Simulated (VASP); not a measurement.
# LiVO2 (R-3m) in VASP: a series of runs

LiVO2 is run at these levels: PBEsol; tasks: single point.

Program: VASP 6.6.1. These are calculated values, not measurements. Logs are shortened: lines on timing, memory, paths and dates and some standing lists are left out, and cuts for length are marked.

**1. The cell of the first run**

It takes space group R-3m (No. 166, trigonal). The conventional cell has a = 2.652 Å, b = 2.652 Å, c = 14.192 Å, α = 90.00°, β = 90.00°, γ = 120.00°. Within 2.5 Å of Li (site symmetry -3m) lie 6 O at 1.92 Å. Within 2.7 Å of V (site symmetry -3m) lie 6 O at 1.95 Å and 6 V at 2.65 Å. Within 2.5 Å of O (site symmetry 3m) lie 3 Li at 1.92 Å and 3 V at 1.95 Å.

**2. Single point, PBEsol (7.21 Å³/atom)**

The input, INCAR:

```
SYSTEM = LiVO2
PREC = Accurate ; ENCUT = 520
EDIFF = 1E-6 ; ISMEAR = 0
SIGMA = 0.1 ; LREAL = .FALSE.
LASPH = .TRUE. ; NELM = 100
ALGO = Normal ; ISIF = 2
LWAVE = .FALSE. ; LCHARG = .FALSE.
GGA = PS ; NBANDS = 22
```

The input, KPOINTS:

```
regular mesh
0
G
  18 18 18
  0 0 0
```

The input, POSCAR:

```
LiVO2
1.0
    1.3261777231      0.7656690654      4.7306457669
   -1.3261777231      0.7656690654      4.7306457669
    0.0000000000     -1.5313381309      4.7306457669
Li V O
1 1 2
Direct
    0.0000000000      0.0000000000      0.0000000000
    0.5000000000      0.5000000000      0.5000000000
    0.2515397551      0.2515397551      0.2515397551
    0.7484602449      0.7484602449      0.7484602449
```

Potentials or basis: VASP PAW PBE potentials, release 64 (Li_sv, V_sv, O).

On the command line:

```
$ cat potpaw_PBE.64/Li_sv/POTCAR potpaw_PBE.64/V_sv/POTCAR potpaw_PBE.64/O/POTCAR > POTCAR
$ mpirun -np 1 vasp_std > vasp.out
```

OUTCAR:

```text
SYSTEM = LiVO2
   PREC = Accurate
   ENCUT = 520
   EDIFF = 1E-6
   ISMEAR = 0
   LREAL = .FALSE.
   LASPH = .TRUE.
   NELM = 100
   ISIF = 2
   GGA = PS

 ion  position               nearest neighbor table
   1  0.000  0.000  0.000-   4 1.92   4 1.92   3 1.92   3 1.92   4 1.92   3 1.92
   2  0.500  0.500  0.500-   3 1.95   3 1.95   4 1.95   4 1.95   3 1.95   4 1.95
   3  0.252  0.252  0.252-   1 1.92   1 1.92   1 1.92   2 1.95   2 1.95   2 1.95
   4  0.748  0.748  0.748-   1 1.92   1 1.92   1 1.92   2 1.95   2 1.95   2 1.95

  LATTYP: Found a trigonal (rhomboedric) cell.
 ALAT       =     4.9723239881
 COS(alpha) =     0.8577295795

  Lattice vectors:

 A1 = (   1.3261777231,   0.7656690654,   4.7306457669)
 A2 = (  -1.3261777231,   0.7656690654,   4.7306457669)
 A3 = (   0.0000000000,  -1.5313381309,   4.7306457669)

Analysis of symmetry for initial positions (statically):
=====================================================================
 Subroutine PRICEL returns:
 Original cell was already a primitive cell.

 Routine SETGRP: Setting up the symmetry group for a
 trigonal (rhombohedral) supercell.

 Subroutine GETGRP returns: Found 12 space group operations
 (whereof 12 operations were pure point group operations)
 out of a pool of 12 trial point group operations.

The static configuration has the point symmetry D_3d.

Analysis of symmetry for dynamics (positions and initial velocities):
=====================================================================
 Subroutine PRICEL returns:
 Original cell was already a primitive cell.

 Routine SETGRP: Setting up the symmetry group for a
 trigonal (rhombohedral) supercell.

 Subroutine GETGRP returns: Found 12 space group operations
 (whereof 12 operations were pure point group operations)
 out of a pool of 12 trial point group operations.

The dynamic configuration has the point symmetry D_3d.

 Subroutine INISYM returns: Found 12 space group operations
 (whereof 12 operations are pure point group operations),
 and found     1 'primitive' translations

----------------------------------------------------------------------------------------

                                     Primitive cell

  volume of cell :      28.8214

  direct lattice vectors                    reciprocal lattice vectors
     1.326177723  0.765669065  4.730645767     0.377023374  0.217674547  0.070462544
    -1.326177723  0.765669065  4.730645767    -0.377023374  0.217674547  0.070462544
     0.000000000 -1.531338131  4.730645767     0.000000000 -0.435349093  0.070462544

  length of vectors
     4.972323988  4.972323988  4.972323988     0.441014516  0.441014516  0.441014516

  position of ions in fractional coordinates (direct lattice)
     0.000000000  0.000000000  0.000000000
     0.500000000  0.500000000  0.500000000
     0.251539755  0.251539755  0.251539755
     0.748460245  0.748460245  0.748460245

  ion indices of the primitive-cell ions
   primitive index   ion index
                 1           1
                 2           2
                 3           3
                 4           4

----------------------------------------------------------------------------------------

 KPOINTS: regular mesh

Automatic generation of k-mesh.
 Grid dimensions read from file:
 generate k-points for:   18   18   18

 Generating k-lattice:

  Cartesian coordinates                     Fractional coordinates (reciprocal lattice)
     0.020945743  0.012093030  0.003914586     0.055555556 -0.000000000  0.000000000
    -0.020945743  0.012093030  0.003914586    -0.000000000  0.055555556  0.000000000
     0.000000000 -0.024186061  0.003914586     0.000000000  0.000000000  0.055555556

  Length of vectors
     0.024500806  0.024500806  0.024500806

  Shift w.r.t. Gamma in fractional coordinates (k-lattice)
     0.000000000  0.000000000  0.000000000

 Subroutine IBZKPT returns following result:
 ===========================================

 Found    580 irreducible k-points:

 Following reciprocal coordinates:
            Coordinates               Weight
  0.000000  0.000000  0.000000      1.000000
  0.055556 -0.000000  0.000000      6.000000
  0.111111 -0.000000  0.000000      6.000000
  0.166667 -0.000000  0.000000      6.000000
  0.222222 -0.000000  0.000000      6.000000
  0.277778  0.000000  0.000000      6.000000
[... 16 lines left out ...]
 -0.277778  0.055556  0.000000     12.000000
 -0.222222  0.055556  0.000000     12.000000
 [... further k-points ...]
   k-points           NKPTS =    580   k-points in BZ     NKDIM =    580   number of bands    NBANDS=     22
   number of dos      NEDOS =    301   number of ions     NIONS =      4
   total plane-waves  NPLWV =  64000
   dimension x,y,z NGX =    40 NGY =   40 NGZ =   40
   dimension x,y,z NGXF=    80 NGYF=   80 NGZF=   80
   ions per type =               1   1   2
   NGX,Y,Z   is equivalent  to a cutoff of  13.37, 13.37, 13.37 a.u.
   NGXF,Y,Z  is equivalent  to a cutoff of  26.75, 26.75, 26.75 a.u.
 SYSTEM =  LiVO2
   PREC   = accura    normal or accurate (medium, high low for compatibility)
   ISTART =      0    job   : 0-new  1-cont  2-samecut
   ICHARG =      2    charge: 1-file 2-atom 10-const
   ISPIN  =      1    spin polarized calculation?
   LNONCOLLINEAR =      F non collinear calculations
   LSORBIT =      F    spin-orbit coupling
   LASPH  =      T    aspherical Exc in radial PAW
   ENCUT  =  520.0 eV  38.22 Ry    6.18 a.u.   9.25  9.25  9.25*2*pi/ulx,y,z
   NELM   =    100;   NELMIN=  2; NELMDL= -5     # of ELM steps
   EDIFF  = 0.1E-05   stopping-criterion for ELM
   LREAL  =      F    real-space projection
   EDIFFG = 0.1E-04   stopping-criterion for IOM
   NSW    =      0    number of steps for IOM
   IBRION =     -1    ionic relax: 0-MD 1-quasi-New 2-CG
   NFREE  =      0    steps in history (QN), initial steepest desc. (CG)
   ISIF   =      2    stress and relaxation
   ISYM   =      2    0-nonsym 1-usesym 2-fastsym
   POTIM  = 0.5000    time-step for ionic-motion
   TEBEG  =    0.0;   TEEND  =   0.0 temperature during run
   PSTRESS=    0.0 pullay stress
   NELECT =      28.0000    total number of electrons
   NUPDOWN=      -1.0000    fix difference up-down
   EMIN   =  10.00;   EMAX   =-10.00  energy-range for DOS
   EFERMI =   0.00;   METHOD = LEGACY
   ISMEAR =     0;   SIGMA  =   0.10  broadening in eV -4-tet -1-fermi 0-gaus
   EFERMI_NEDOS =   21; number of points for ismear=-14 and -15
   IALGO  =     38    algorithm
   IMIX   =      4    mixing-type and parameters
     AMIX     =   0.40;   BMIX     =  1.00
     AMIX_MAG =   1.60;   BMIX_MAG =  1.00
  volume/ion in A,a.u.               =       7.21        48.62
  Fermi-wavevector in a.u.,A,eV,Ry     =   1.621397  3.063996 35.768736  2.628928
  Thomas-Fermi vector in A             =   2.715180
   LORBIT       =      0    0 simple, 1 ext, 2 COOP (PROOUT), +10 PAW based schemes
   GGA     = PS    functional components
   LHFCALC =     F    Hartree Fock is set to
   AEXX    =    0.0000 exact exchange contribution
   IVDW    =     0    specifies the selected vdW correction
   LEPSILON=     F    determine dielectric tensor
   LRPA    =     F    only Hartree local field effects (RPA)
 non-spin polarized calculation
 Gauss-broadening in eV      SIGMA  =   0.10
  energy-cutoff  :      520.00
  volume of cell :       28.82
 maximum number of plane-waves:       795
 NGX is ok and might be reduce to    40
   NGX = 19   NGY = 19   NGZ = 19

 number of electron      27.9999995 magnetization

 Free energy of the ion-electron system (eV)
  ---------------------------------------------------
  ext. energy  EPLUGINS =         0.00000000
  ---------------------------------------------------
  free energy    TOTEN  =       -30.93182117 eV

  energy without entropy =      -30.92189407  energy(sigma->0) =      -30.92685762

 E-fermi :   9.4744     XC(G=0): -13.0975

 val. band max:        9.4742550384   @ k =  -0.1667   0.3333   0.1111
 cond. band min:       9.4782886502   @ k =  -0.2778   0.5000   0.2778
 fundamental gap:      0.0040336118
 Fermi energy:         9.4744008424

 k-point     1 :       0.0000    0.0000    0.0000
  band No.  band energies     occupation
      1     -55.5520      2.00000
      2     -34.9580      2.00000
      3     -29.5785      2.00000
      4     -29.1626      2.00000
      5     -29.1626      2.00000
      6     -11.8220      2.00000
[... 14 lines left out ...]
     21      23.5924      0.00000
     22      26.0045      0.00000

 k-point     2 :       0.0556   -0.0000    0.0000
  band No.  band energies     occupation
      1     -55.5474      2.00000
      2     -34.9554      2.00000
      3     -29.5717      2.00000
      4     -29.1913      2.00000
      5     -29.1685      2.00000
      6     -11.7739      2.00000
[... 14 lines left out ...]
     21      23.4458      0.00000
     22      25.9381      0.00000

 k-point     3 :       0.1111   -0.0000    0.0000
  band No.  band energies     occupation
      1     -55.5342      2.00000
      2     -34.9478      2.00000
      3     -29.5520      2.00000
      4     -29.2734      2.00000
      5     -29.1853      2.00000
      6     -11.6349      2.00000
[... 14 lines left out ...]
     21      23.0592      0.00000
     22      25.7763      0.00000

 k-point     4 :       0.1667   -0.0000    0.0000
  band No.  band energies     occupation
      1     -55.5138      2.00000
      2     -34.9363      2.00000
      3     -29.5221      2.00000
      4     -29.3971      2.00000
      5     -29.2110      2.00000
      6     -11.4211      2.00000
[... 14 lines left out ...]
     21      22.5497      0.00000
     22      25.5101      0.00000

 k-point     5 :       0.2222   -0.0000    0.0000
  band No.  band energies     occupation
      1     -55.4887      2.00000
      2     -34.9223      2.00000
      3     -29.5504      2.00000
      4     -29.4814      2.00000
      5     -29.2423      2.00000
      6     -11.1622      2.00000
[... 417 lines left out ...]
 k-point    22 :      -0.3333    0.0556   -0.0000
  band No.  band energies     occupation
      1     -55.4238      2.00000
      2     -34.8860      2.00000
      3     -29.9091      2.00000
      4     -29.3868      2.00000
      5     -29.3352      2.00000
      6     -10.6585      2.00000
[... 14 lines left out ...]
     21      21.9768      0.00000
     22      23.5139      0.00000

 k-point    23 :      -0.2778    0.0556    0.0000
  band No.  band energies     occupation
      1     -55.4469      2.00000
      2     -34.8987      2.00000
      3     -29.7810      2.00000
      4     -29.4211      2.00000
      5     -29.3047      2.00000
      6     -10.7804      2.00000
[... 14 lines left out ...]
     21      21.7075      0.00000
     22      23.7916      0.00000

 k-point    24 :      -0.2222    0.0556    0.0000
  band No.  band energies     occupation
      1     -55.4730      2.00000
      2     -34.9134      2.00000
      3     -29.6333      2.00000
      4     -29.4599      2.00000
      5     -29.2698      2.00000
      6     -11.0047      2.00000
[... 14 lines left out ...]
     21      21.8632      0.00000
     22      24.3277      0.00000

 [... further k-points ...]
[... 5 lines left out ...]
  --------------------------------------------------------------------------------------
  -------------------------------------------------------------------------------------
  Total        4.9767594      4.9767594      4.9858559      0.0000000     -0.0000000      0.0000000
  in kB      276.6576710    276.6576710    277.1633460      0.0000000     -0.0000000      0.0000000
  external PRESSURE =     276.8262293 kB  Pullay stress =       0.0000000 kB

 VOLUME and BASIS-vectors are now :
 -----------------------------------------------------------------------------
  energy-cutoff  :      520.00
  volume of cell :       28.82
      direct lattice vectors                 reciprocal lattice vectors
     1.326177723  0.765669065  4.730645767     0.377023374  0.217674547  0.070462544
    -1.326177723  0.765669065  4.730645767    -0.377023374  0.217674547  0.070462544
     0.000000000 -1.531338131  4.730645767     0.000000000 -0.435349093  0.070462544

 POSITION                                       TOTAL-FORCE (eV/Angst)
 -----------------------------------------------------------------------------------
      0.00000      0.00000      0.00000        -0.000000     -0.000000      0.000000
      0.00000     -0.00000      7.09597         0.000000     -0.000000      0.000000
      0.00000     -0.00000      3.56984        -0.000000     -0.000000      0.046078
      0.00000     -0.00000     10.62210        -0.000000      0.000000     -0.046078
 -----------------------------------------------------------------------------------
    total drift:                               -0.000000      0.000000      0.000000

  FREE ENERGIE OF THE ION-ELECTRON SYSTEM (eV)
  ---------------------------------------------------
  free  energy   TOTEN  =       -30.9318211678 eV

  energy  without entropy=      -30.9218940706  energy(sigma->0) =      -30.92685762
```

It took 6 min on 1 thread of Intel Xeon 6975P-C (Granite Rapids), shared host; peak memory 0.52 GiB.

Results:

```yaml
Free_energy: -30.9318 eV
Largest_force: 0.046 eV/Å
Band_gap_on_the_k_mesh: zero (bands 14 and 15 overlap by 0.87 eV)
```

Forces in eV/Å, atoms in the order of the input:
```
Li   0.000  0.000  0.000
V    0.000  0.000  0.000
O    0.000  0.000  0.046
O    0.000  0.000 -0.046
```

Caveat: the cutoff is under 1.25 times the usual one of these potentials, so pressure, stress and relaxed cells hold a basis-set (Pulay) error; the PAW data sets were made with another functional, which shifts forces and pressure a little; the run has no spin polarisation; semilocal functionals often make such compounds metallic where correlation or magnetic order opens a gap, which also shifts bond lengths. With open d or f shells a metallic result of PBEsol can be an artefact of self-interaction; +U or a hybrid may open a gap.

**3. Single point, PBEsol (7.45 Å³/atom)**

This run uses another cell than the first one, of 7.45 Å³/atom.

The input, INCAR:

```
ALGO = Normal
EDIFF = 1E-6
ENCUT = 520
GGA = PS
ISIF = 2
ISMEAR = 0
LASPH = T
LCHARG = F
LREAL = F
LWAVE = F
NBANDS = 22
NELM = 80
PREC = Accurate
SIGMA = 0.1
```

The input, KPOINTS:

```
k-points
0
Gamma
  18 18 18
```

The input, POSCAR:

```
LiVO2
1.0
    1.3405343351      0.7739578592      4.7876977138
   -1.3405343351      0.7739578592      4.7876977138
    0.0000000000     -1.5479157184      4.7876977138
Li V O
1 1 2
Direct
    0.0000000000      0.0000000000      0.0000000000
    0.5000000000      0.5000000000      0.5000000000
    0.2503713014      0.2503713014      0.2503713014
    0.7496286986      0.7496286986      0.7496286986
```

Potentials or basis: VASP PAW PBE potentials, release 64 (Li_sv, V_sv, O).

On the command line:

```
$ cat potpaw_PBE.64/Li_sv/POTCAR potpaw_PBE.64/V_sv/POTCAR potpaw_PBE.64/O/POTCAR > POTCAR
$ mpirun -np 1 vasp_std > vasp.out
```

It took 6.4 min on 1 thread of Intel Xeon 6975P-C (Granite Rapids), shared host; peak memory 0.52 GiB.

The run converged. Its results:

```yaml
Free_energy: -31.0755 eV
Largest_force: 0.048 eV/Å
Band_gap_on_the_k_mesh: zero (bands 14 and 15 overlap by 0.85 eV)
```

Forces on the atoms (eV/Å):
```
Li   0.000  0.000  0.000
V    0.000  0.000  0.000
O    0.000  0.000  0.048
O    0.000  0.000 -0.048
```

Levels at points of the mesh, in eV from the Fermi level:
```tsv
k point	band 11	band 12	band 13	band 14	band 15	band 16	band 17	band 18
(0.00, 0.00, 0.00)	-3.80	-3.04	-3.04	-0.19	-0.14	-0.14	2.81	2.81
(0.50, 0.00, 0.00)	-5.83	-4.77	-3.86	-1.39	1.67	2.06	3.18	3.45
(0.50, 0.50, 0.00)	-5.54	-5.01	-4.30	-1.82	1.67	2.04	3.48	4.11
(0.50, 0.50, 0.50)	-5.39	-3.16	-3.16	-0.11	-0.11	0.23	2.81	2.81
```

Caveat: the cutoff is under 1.25 times the usual one of these potentials, so pressure, stress and relaxed cells hold a basis-set (Pulay) error; the PAW data sets were made with another functional, which shifts forces and pressure a little; the run has no spin polarisation; semilocal functionals often make such compounds metallic where correlation or magnetic order opens a gap, which also shifts bond lengths. With open d or f shells a metallic result of PBEsol can be an artefact of self-interaction; +U or a hybrid may open a gap.

**4. Single point, PBEsol (7.70 Å³/atom)**

This run uses another cell than the first one, of 7.70 Å³/atom.

The input, INCAR:

```
PREC = Accurate
ENCUT = 520
EDIFF = 1E-6
ISMEAR = 0
SIGMA = 0.1
LREAL = False
LASPH = True
NELM = 80
ALGO = Normal
ISIF = 2
LWAVE = False
LCHARG = True
GGA = PS
LELF = True
LVHAR = True
NBANDS = 22
```

The input, KPOINTS:

```
regular mesh
0
Gamma
  18 18 18
```

The input, POSCAR:

```
LiVO2
1.0
    1.3544140851      0.7819713366      4.8446916910
   -1.3544140851      0.7819713366      4.8446916910
    0.0000000000     -1.5639426732      4.8446916910
Li V O
1 1 2
Direct
    0.0000000000      0.0000000000      0.0000000000
    0.5000000000      0.5000000000      0.5000000000
    0.2491998781      0.2491998781      0.2491998781
    0.7508001219      0.7508001219      0.7508001219
```

On the command line:

```
$ cat potpaw_PBE.64/Li_sv/POTCAR potpaw_PBE.64/V_sv/POTCAR potpaw_PBE.64/O/POTCAR > POTCAR
$ mpirun -np 1 vasp_std > vasp.out
```

It took 6.4 min on 1 thread of Intel Xeon 6975P-C (Granite Rapids), shared host; peak memory 0.53 GiB.

Results (log left out):

- Free energy: -31.1709 eV
- Largest force: 0.049 eV/Å
- Band gap on the k mesh: zero (bands 14 and 15 overlap by 0.84 eV)

Forces on the atoms (eV/Å):
```
Li   0.000  0.000  0.000
V    0.000  0.000  0.000
O    0.000  0.000  0.049
O    0.000  0.000 -0.049
```

Levels at points of the mesh, in eV from the Fermi level:
| k point | band 10 | band 11 | band 12 | band 13 | band 14 | band 15 | band 16 | band 17 | band 18 | band 19 |
| --- | --- | --- | --- | --- | --- | --- | --- | --- | --- | --- |
| (0.00, 0.00, 0.00) | -5.44 | -3.84 | -3.07 | -3.07 | -0.16 | -0.16 | -0.13 | 2.75 | 2.75 | 5.55 |
| (0.50, 0.00, 0.00) | -6.68 | -5.77 | -4.77 | -3.89 | -1.33 | 1.56 | 1.94 | 3.11 | 3.31 | 8.89 |
| (0.50, 0.50, 0.00) | -5.83 | -5.51 | -4.97 | -4.28 | -1.72 | 1.56 | 1.92 | 3.38 | 3.95 | 6.49 |
| (0.50, 0.50, 0.50) | -5.39 | -5.39 | -3.17 | -3.17 | -0.13 | -0.13 | 0.25 | 2.75 | 2.75 | 6.20 |

Caveat: the cutoff is under 1.25 times the usual one of these potentials, so pressure, stress and relaxed cells hold a basis-set (Pulay) error; the PAW data sets were made with another functional, which shifts forces and pressure a little; the run has no spin polarisation; semilocal functionals often make such compounds metallic where correlation or magnetic order opens a gap, which also shifts bond lengths. With open d or f shells a metallic result of PBEsol can be an artefact of self-interaction; +U or a hybrid may open a gap.

[end of part 1 of 2]
